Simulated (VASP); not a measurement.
# A slab model of a single sheet of Mg2Al2Se5, part 2 of 3

How does a single sheet of Mg2Al2Se5 behave as a surface?

VASP 6.6.1; LDA; plane waves and PAW (Se, Al, Mg).

So far. Step 2 (Relaxing the slab): The run ended after 15 ionic steps, 0.026 eV below its first step, once the forces on the free atoms met EDIFFG = -0.03.

### Step 3. Vacuum level and density of states

A static run writes the electrostatic potential without exchange and correlation (LVHAR), which is flat in the vacuum and gives the level to count from. The dipole correction cancels the field that unlike faces would set up across the vacuum.

The input, INCAR:

```
SYSTEM = Mg2Al2Se5
PREC = Normal
ENCUT = 300
EDIFF = 1E-06
NELM = 120
ISMEAR = 0
SIGMA = 0.05
LREAL = .FALSE.
ALGO = Fast
GGA = CA
NBANDS = 42
LORBIT = 11
LWAVE = .TRUE.
LCHARG = .TRUE.
IDIPOL = 3
LDIPOL = .TRUE.
DIPOL = 0.5 0.5 0.5
LVHAR = .TRUE.
LVACPOTAV = .TRUE.
LELF = .TRUE.
NEDOS = 1500
```

The input, POSCAR:

```
Mg2Al2Se5
1.0
    3.8872864200      0.0000000000      0.0000000000
   -1.9436432100      3.3664887910      0.0000000000
    0.0000000000      0.0000000000     27.6849024961
Se Al Mg
5 2 2
Direct
    0.3333333330      0.6666666670      0.7255639326
    0.6666666670      0.3333333330      0.6053648442
    0.0000000000      0.0000000000      0.5000000000
    0.3333333330      0.6666666670      0.3946351558
    0.6666666670      0.3333333330      0.2744360674
    0.6666666670      0.3333333330      0.6879119663
    0.3333333330      0.6666666670      0.3120880337
    0.3333333330      0.6666666670      0.5561158290
    0.6666666670      0.3333333330      0.4438841710
```

The input, KPOINTS:

```
Automatic mesh
0
Gamma
9 9 1
0 0 0
```

The input, KPOINTS_OPT:

```
Line mode
14
Line-mode
Reciprocal
  0.00000000   0.00000000   0.00000000 GAMMA
  0.50000000   0.00000000   0.00000000 M

  0.50000000   0.00000000   0.00000000 M
  0.33333333   0.33333333   0.00000000 K

  0.33333333   0.33333333   0.00000000 K
  0.00000000   0.00000000   0.00000000 GAMMA
```

The projector-augmented-wave data sets are Se, Al and Mg (LDA family, release 64).

Started as:

```bash
$ mpirun -np 4 vasp_std
```

Log:

```text
[banner, memory and clock lines left out]
running    4 mpi-ranks, on    1 nodes
 distrk:  each k-point on    4 cores,    1 groups
 distr:  one band on    1 cores,    4 groups

 POSCAR found type information on POSCAR SeAlMg
 POSCAR found :  3 types and       9 ions
 LDA part: xc-table for (Slater(with rela. corr.)+CA(PZ))
 , standard interpolation
|                                                                             |
|           W    W    AA    RRRRR   N    N  II  N    N   GGGG   !!!           |
|           W    W   A  A   R    R  NN   N  II  NN   N  G    G  !!!           |
|           W    W  A    A  R    R  N N  N  II  N N  N  G       !!!           |
|           W WW W  AAAAAA  RRRRR   N  N N  II  N  N N  G  GGG   !            |
|           WW  WW  A    A  R   R   N   NN  II  N   NN  G    G                |
|           W    W  A    A  R    R  N    N  II  N    N   GGGG   !!!           |
|                                                                             |
|     The number of bands has been changed from the values supplied in        |
|     The orbitals not found in the WAVECAR file will be initialized with     |
|     random numbers, which is usually adequate. For correlated               |
|     calculations, however, you should redo the groundstate calculation.     |
|     I found NBANDS = 42. Now, NBANDS = 44.                                  |
|                                                                             |

 POSCAR, INCAR and KPOINTS ok, starting setup
 FFT: planning ... GRIDC
 FFT: planning ... GRID_SOFT
 FFT: planning ... GRID
 WAVECAR not read
 entering main loop
       N       E                     dE             d eps       ncg     rms          rms(c)
DAV:   1     0.158917782878E+03    0.15892E+03   -0.99798E+03  1056   0.452E+02
DAV:   2    -0.230616565313E+02   -0.18198E+03   -0.17167E+03  1432   0.116E+02
DAV:   3    -0.429949329519E+02   -0.19933E+02   -0.19727E+02  1332   0.394E+01
DAV:   4    -0.434893304952E+02   -0.49440E+00   -0.49399E+00  1336   0.718E+00
DAV:   5    -0.434988152906E+02   -0.94848E-02   -0.94837E-02  1380   0.982E-01    0.783E+00
RMM:   6    -0.422438101739E+02    0.12550E+01   -0.11188E+00  1216   0.236E+00    0.484E+00
RMM:   7    -0.420208994902E+02    0.22291E+00   -0.95722E-01  1340   0.223E+00    0.157E+00
RMM:   8    -0.419888590517E+02    0.32040E-01   -0.12532E-01  1265   0.968E-01    0.282E-01
RMM:   9    -0.419861412266E+02    0.27178E-02   -0.68026E-03  1457   0.306E-01    0.154E-01
RMM:  10    -0.419865544687E+02   -0.41324E-03   -0.11198E-03  1456   0.126E-01    0.921E-02
RMM:  11    -0.419868676088E+02   -0.31314E-03   -0.75790E-04  1360   0.846E-02    0.408E-02
RMM:  12    -0.419868249947E+02    0.42614E-04   -0.12351E-04  1417   0.369E-02    0.208E-02
RMM:  13    -0.419869799111E+02   -0.15492E-03   -0.88965E-05  1400   0.255E-02    0.194E-02
RMM:  14    -0.419870434464E+02   -0.63535E-04   -0.13793E-05  1448   0.120E-02    0.946E-03
RMM:  15    -0.419870992211E+02   -0.55775E-04   -0.59929E-06  1375   0.631E-03    0.532E-03
RMM:  16    -0.419871260786E+02   -0.26857E-04   -0.55338E-06  1385   0.509E-03    0.163E-03
RMM:  17    -0.419871348590E+02   -0.87804E-05   -0.74034E-07  1220   0.234E-03    0.834E-04
RMM:  18    -0.419871424356E+02   -0.75766E-05   -0.30020E-07  1193   0.132E-03    0.139E-03
RMM:  19    -0.419871475178E+02   -0.50822E-05   -0.10430E-07  1096   0.838E-04    0.573E-04
RMM:  20    -0.419871498961E+02   -0.23783E-05   -0.25207E-08   969   0.588E-04    0.560E-04
RMM:  21    -0.419871517606E+02   -0.18646E-05   -0.17132E-08   944   0.585E-04    0.355E-04
RMM:  22    -0.419871520007E+02   -0.24002E-06   -0.69490E-09   857   0.538E-04
|                                                                             |
|           W    W    AA    RRRRR   N    N  II  N    N   GGGG   !!!           |
|           W    W   A  A   R    R  NN   N  II  NN   N  G    G  !!!           |
|           W    W  A    A  R    R  N N  N  II  N N  N  G       !!!           |
|           W WW W  AAAAAA  RRRRR   N  N N  II  N  N N  G  GGG   !            |
|           WW  WW  A    A  R   R   N   NN  II  N   NN  G    G                |
|           W    W  A    A  R    R  N    N  II  N    N   GGGG   !!!           |
|                                                                             |
|     Did not find any points to average over, which means that no vacuum     |
|     field-free region was found. Please increase the size of  your cell     |
|     in the dimension of the dipole correction to obtain accurate            |
|     workfunction values.                                                    |
|                                                                             |

   1 F= -.41987152E+02 E0= -.41987152E+02  d E =-.127831E-11
 Start KPOINTS_OPT (optional k-point list driver)
k-point batch [1-12\42]
       N       E                     dE             ncg
DAV:   1    -0.232730631153E+03   -0.42666E+04     1056
DAV:   2    -0.235407205789E+04   -0.21213E+04     1368
DAV:   3    -0.259520258755E+04   -0.24113E+03     1368
DAV:   4    -0.260077411704E+04   -0.55715E+01     1344
DAV:   5    -0.260088477355E+04   -0.11066E+00     1356
DAV:   6    -0.260088834134E+04   -0.35678E-02     1400
DAV:   7    -0.260088848915E+04   -0.14782E-03     1396
DAV:   8    -0.260088849520E+04   -0.60410E-05     1272
DAV:   9    -0.260088849531E+04   -0.11276E-06      892
[...]
k-point batch [37-42\42]
       N       E                     dE             ncg
DAV:   1     0.438115911033E+04   -0.62673E+03      528
DAV:   2     0.328427166473E+04   -0.10969E+04      696
DAV:   3     0.315699367578E+04   -0.12728E+03      656
DAV:   4     0.315416998330E+04   -0.28237E+01      656
DAV:   5     0.315411141744E+04   -0.58566E-01      720
DAV:   6     0.315410950846E+04   -0.19090E-02      712
DAV:   7     0.315410945389E+04   -0.54568E-04      728
DAV:   8     0.315410945093E+04   -0.29668E-05      608
DAV:   9     0.315410945088E+04   -0.44522E-07      440
 writing wavefunctions
```

Run time: 25 s. Hardware: 4 MPI ranks of AMD EPYC 9R45, shared host; peak memory 0.56 GiB; 97 s of CPU time.

From OUTCAR (step 3):

```text
The static configuration has the point symmetry D_3d.

 Found     12 irreducible k-points:

   k-points           NKPTS =     12   k-points in BZ     NKDIM =     12   number of bands    NBANDS=     44

   NELECT =      40.0000    total number of electrons

 dipolmoment           0.000000      0.000000     -0.000000 electrons x Angstroem

 E-fermi :  -0.2008

 k-point     1 :       0.0000    0.0000    0.0000
  band No.  band energies     occupation
    ...
     16      -0.9866      2.00000
     17      -0.6930      2.00000
     18      -0.6930      2.00000
     19      -0.4253      2.00000
     20      -0.4253      2.00000
     21       0.8119      0.00000
     22       0.9960      0.00000
     23       2.8847      0.00000
     24       3.5661      0.00000
     25       3.7478      0.00000
    ...

 k-point     2 :       0.1111    0.0000    0.0000
  band No.  band energies     occupation
    ...
     16      -1.1791      2.00000
     17      -1.0699      2.00000
     18      -0.8936      2.00000
     19      -0.7843      2.00000
     20      -0.4474      2.00000
     21       1.5179      0.00000
     22       1.6376      0.00000
     23       3.3859      0.00000
     24       3.4779      0.00000
     25       3.5319      0.00000
    ...

  Total       -2.3845584     -2.3845584      0.0024702     -0.0000000      0.0000000      0.0000000
  in kB      -10.5451274    -10.5451274      0.0109238     -0.0000000      0.0000000      0.0000000
  external PRESSURE =      -7.0264436 kB  Pullay stress =       0.0000000 kB

 POSITION                                       TOTAL-FORCE (eV/Angst)
 -----------------------------------------------------------------------------------
     -0.00000      2.24433     20.08717        -0.000000      0.000000      0.000908
      1.94364      1.12216     16.75947        -0.000000     -0.000000      0.001724
      0.00000      0.00000     13.84245        -0.000000      0.000000      0.000000
     -0.00000      2.24433     10.92544        -0.000000      0.000000     -0.001724
      1.94364      1.12216      7.59774         0.000000     -0.000000     -0.000908
      1.94364      1.12216     19.04478        -0.000000     -0.000000      0.001628
     -0.00000      2.24433      8.64013         0.000000      0.000000     -0.001628
     -0.00000      2.24433     15.39601        -0.000000     -0.000000     -0.000395
      1.94364      1.12216     12.28889         0.000000      0.000000      0.000395
 -----------------------------------------------------------------------------------
    total drift:                                0.000000      0.000000     -0.000000

  FREE ENERGIE OF THE ION-ELECTRON SYSTEM (eV)
  ---------------------------------------------------
  free  energy   TOTEN  =       -41.9871520007 eV

  energy  without entropy=      -41.9871520007  energy(sigma->0) =      -41.98715200

 vacuum level on the upper side and lower side of the slab         4.786         4.786

[... 7 parts as in an earlier step ...]

[... 6 further parts left out ...]
```

This step gave:

| Property | Result |
| --- | --- |
| electronic cycles | 22 |
| Fermi energy | -0.2008 eV |
| least gap on mesh and path | 1.237 eV |
| least direct gap on mesh and path | 1.237 eV |
| vacuum levels | 4.786, 4.786 eV |
| ionisation potentials of the upper and lower face | 5.211, 5.211 eV |
| electron affinities of the upper and lower face | 3.974, 3.974 eV |

Electronic bands along the path, in eV, zero at the valence-band top; v1 is the highest filled band, c1 the lowest empty one:

```
          point     v4     v3     v2     v1    c1    c2    c3    c4
              Γ  -0.27  -0.27   0.00   0.00  1.24  1.42  3.31  3.99
0.54 of the way  -1.28  -0.91  -0.70  -0.22  2.14  2.24  3.52  3.79
              M  -1.67  -1.01  -0.98  -0.46  1.61  1.70  2.33  3.03
0.54 of the way  -2.13  -1.75  -1.19  -0.78  2.67  3.10  3.12  3.29
              K  -2.46  -1.73  -1.73  -0.82  3.20  3.39  3.39  3.52
0.54 of the way  -1.34  -0.86  -0.78  -0.50  3.19  3.29  3.48  3.55
              Γ  -0.27  -0.27   0.00   0.00  1.24  1.42  3.31  3.99
```

Of the projections kept (Se, Al, Mg), the largest for each band there; the rest of the weight can lie on other orbitals:

```
point       v4       v3       v2       v1       c1       c2       c3       c4
    Γ  Se 0.96  Se 0.96  Se 0.96  Se 0.96  Se 0.56  Se 0.57  Se 0.59  Se 0.70
    M  Se 0.93  Se 0.95  Se 0.95  Se 0.97  Se 0.49  Se 0.50  Se 0.46  Se 0.63
    K  Se 0.86  Se 0.92  Se 0.92  Se 0.97  Se 0.66  Se 0.53  Se 0.53  Se 0.74
    Γ  Se 0.96  Se 0.96  Se 0.96  Se 0.96  Se 0.56  Se 0.57  Se 0.59  Se 0.70
```

The density of states has structure finer than the step of the table below, so its rows give means over 1 eV, whole bins alone (the curve runs from -12.0 to 9.15 eV). Peaks (eV: height): total -3.3: 12.5, 5.0: 13.7, 7.8: 15.1, 8.3: 11.8; Se s -11.5: 6.42; Se p -3.3: 4.84, -2.5: 4.77, -1.4: 4.55, -0.8: 5.72; Se d 5.0: 0.847, 7.9: 1.10, 8.3: 1.07, 8.9: 0.792; Al s -6.3: 0.757, -6.1: 1.44, -5.4: 0.640, 3.6: 0.686.

Means over bins of 0.071 eV. Density of states against energy, zero at the valence-band top; means over each step; 7 of 8 lines; values in states/eV/cell:

```
energy (eV)   total     Se s     Se p     Se d     Al s     Al p     Mg s
        -11   0.215    0.155   2.7e-4   3.1e-5   3.5e-4   2.1e-4   2.8e-4
        -10       0        0        0        0        0        0        0
         -9       0        0        0        0        0        0        0
         -8       0        0        0        0        0        0        0
         -7  3.3e-4        0   8.7e-5        0   5.0e-5   4.1e-6   4.5e-7
         -6    2.74   0.0754    0.721   0.0149    0.428   0.0282  0.00616
         -5    1.65   0.0795    0.462  0.00534    0.161   0.0215   0.0342
         -4    5.72   0.0686     2.02   0.0152   0.0406    0.202    0.120
         -3    6.63   0.0927     2.70   0.0246   0.0410    0.240   0.0741
         -2    6.06   0.0419     2.76   0.0179   0.0116    0.116   0.0371
         -1    5.93   0.0282     2.96   0.0155   0.0155   0.0344   0.0134
          0    1.30  0.00269    0.720  0.00158   6.8e-4  0.00490   7.5e-4
          1  0.0482  0.00804  0.00365   7.8e-4  0.00724  0.00206   2.1e-4
          2    2.11    0.114    0.185   0.0957    0.173    0.124   0.0348
          3    3.87    0.134    0.533    0.184    0.331    0.129   0.0931
          4    4.68    0.163    0.594    0.245    0.178    0.280    0.194
          5    6.99    0.157    0.479    0.457   0.0309    0.459    0.169
          6    7.27    0.109    0.607    0.509   0.0334    0.368    0.129
          7    7.62    0.109    0.673    0.520   0.0383    0.167   0.0699
          8    8.43   0.0818    0.682    0.684   0.0308    0.179   0.0611
```

The planar average of the electrostatic potential oscillates, so the rows of the table below give means over windows of 3 Å about each position, cut where the curve ends. Its maxima inside the range that stand out by 2 % of the span (Å: eV): 9.9: 2.64, 12.9: -1.18, 14.8: -1.18, 17.8: 2.64. Its minima: 8.2: -10.2, 11.1: -6.22, 13.8: -6.45, 16.6: -6.22, 19.5: -10.2.

Zero at the Fermi level. Table of planar average of the electrostatic potential by height; means over each step:

height (Å), planar average of the electrostatic potential (eV) and a bar from the least value:
```
     1.50        5.0 ##############################
     4.50        4.9 ##############################
     7.50       -4.7 ###
    10.50       -2.3 ##########
    13.50       -3.4 #######
    16.50       -2.7 #########
    19.50       -5.8 
    22.50        4.7 #############################
    25.50        5.0 ##############################
```

Density of states in the PAW spheres, an atom over height of the layer and energy from the Fermi level.

Ten even steps from '0' (0.00 states/eV) to '9' (1.16 states/eV), each cell a mean:
```
000000000
000000000
002020200
007080700
006090600
105060501
305050503
604040406
714050417
601010106
714020417
514020415
314040413
101020101
000000000
111000111
110000011
430000034
100000001
000000000
000000000
000000000
```
Columns: height of the layer (Å) from 7.6 to 20.1 (not evenly spaced); rows upwards: energy from the Fermi level (eV) from -7.9 to 0.5.

ELF in the ca plane at fractional y = 0.333, with atoms of Se and Al and Mg within 0.2 Å of it. It is the smooth field of the valence electrons, not physical close to the nuclei.

Values, 6 rows by 16 columns, each cell a mean:
```
0.00 0.00 0.00 0.00 0.02 0.33 0.72 0.83 0.77 0.21 0.27 0.47 0.17 0.42 0.31 0.29
0.00 0.00 0.00 0.00 0.02 0.44 0.88 0.73 0.74 0.24 0.06 0.11 0.02 0.12 0.07 0.35
0.00 0.00 0.00 0.00 0.01 0.37 0.85 0.79 0.77 0.23 0.11 0.22 0.05 0.18 0.10 0.33
0.00 0.00 0.00 0.00 0.01 0.23 0.54 0.74 0.71 0.23 0.43 0.61 0.23 0.54 0.49 0.26
0.00 0.00 0.00 0.00 0.00 0.08 0.07 0.24 0.36 0.31 0.66 0.73 0.24 0.68 0.77 0.30
0.00 0.00 0.00 0.00 0.00 0.04 0.18 0.41 0.49 0.28 0.62 0.72 0.25 0.65 0.71 0.28
```
Columns run along c (16.0 Å, from fractional 0.00 to 0.58 of the cell), rows up along a (3.9 Å). Atoms in or near the plane, at fractional coordinates: Se at (0.27, 0.67), Mg at (0.44, 0.67).

Valence density in the ca plane at fractional y = 0.333, with atoms of Se and Al and Mg within 0.2 Å of it. It is the smooth field of the valence electrons, not physical close to the nuclei.

Ten even steps from '0' (-0.22 e/Å³) to '9' (0.87 e/Å³), each cell a mean:
```
22333322233333223566543333443322222222222222
22222222222222234799975433333222222222222222
22222222222222235961797532233222222222222222
22222222222222235950697532233222222222222222
22222222222222234899975433333222222222222222
22333322233332223577643333443322222222222222
23344332334443323344332223444332222222222222
33454332344554322222222223444432222222222222
33454332345554322222222223444432222222222222
23444332334443323333322223444332222222222222
```
Columns run along c (16.0 Å, from fractional 0.36 to 0.94 of the cell), rows up along a (3.9 Å). Atoms in or near the plane, at fractional coordinates: Se at (0.61, 0.67), Al at (0.69, 0.67), Mg at (0.44, 0.67).

Electrostatic potential energy in the ca plane at fractional y = 0.333, with atoms of Se and Al and Mg within 0.2 Å of it. With pseudopotentials it is smooth inside the atoms' cores, unlike the true potential.

Ten even steps from '0' (-32 eV) to '9' (5 eV), each cell a mean:
```
99999999999999999998667889999998877789999998
99999999999999999984001689999998643578999998
99999999999999999960000289999997421358999998
99999999999999999960000289999987411258999998
99999999999999999983000589999998533478999998
99999999999999999997546889999998876789999998
99999999999999999999888888999988888899899888
99999999999999999999988778899888999998888888
99999999999999999999988778899888999998888888
99999999999999999999888888999988999998888888
```
Columns run along c (16.0 Å, from fractional 0.00 to 0.58 of the cell; values clipped at the 3rd and 97th percentile), rows up along a (3.9 Å). Atoms in or near the plane, at fractional coordinates: Se at (0.27, 0.67), Mg at (0.44, 0.67).

The map of layer states is cut here 0.5 eV above the Fermi level, so it leaves out the states above that.

The vacuum level lies 5.21 eV above the highest filled level at the upper face; both faces agree, as the slab has next to no dipole.

The program found no field-free point at its default tolerance, but its printed level agrees with the flat part of the planar average.

(Part 2 of 3 ends here.)

[Lines on the potential files, build, host, timing and source positions are cut from VASP's logs without a mark.]

[Logs are printed without paths, hosts, clocks, repeated set-up lines and the standing remarks that a program may print on its own settings, such as how far it seeks lower states.]

[Hosts, paths, dates, database ids (printed as entryN), source tags and the programs' standing remarks are cut or masked in the printed files.]

[Runs that stopped without an error message from VASP are left out.]

[In band tables of VASP the shares of atoms and orbitals are scaled to a sum of 1 inside the atoms' spheres.]
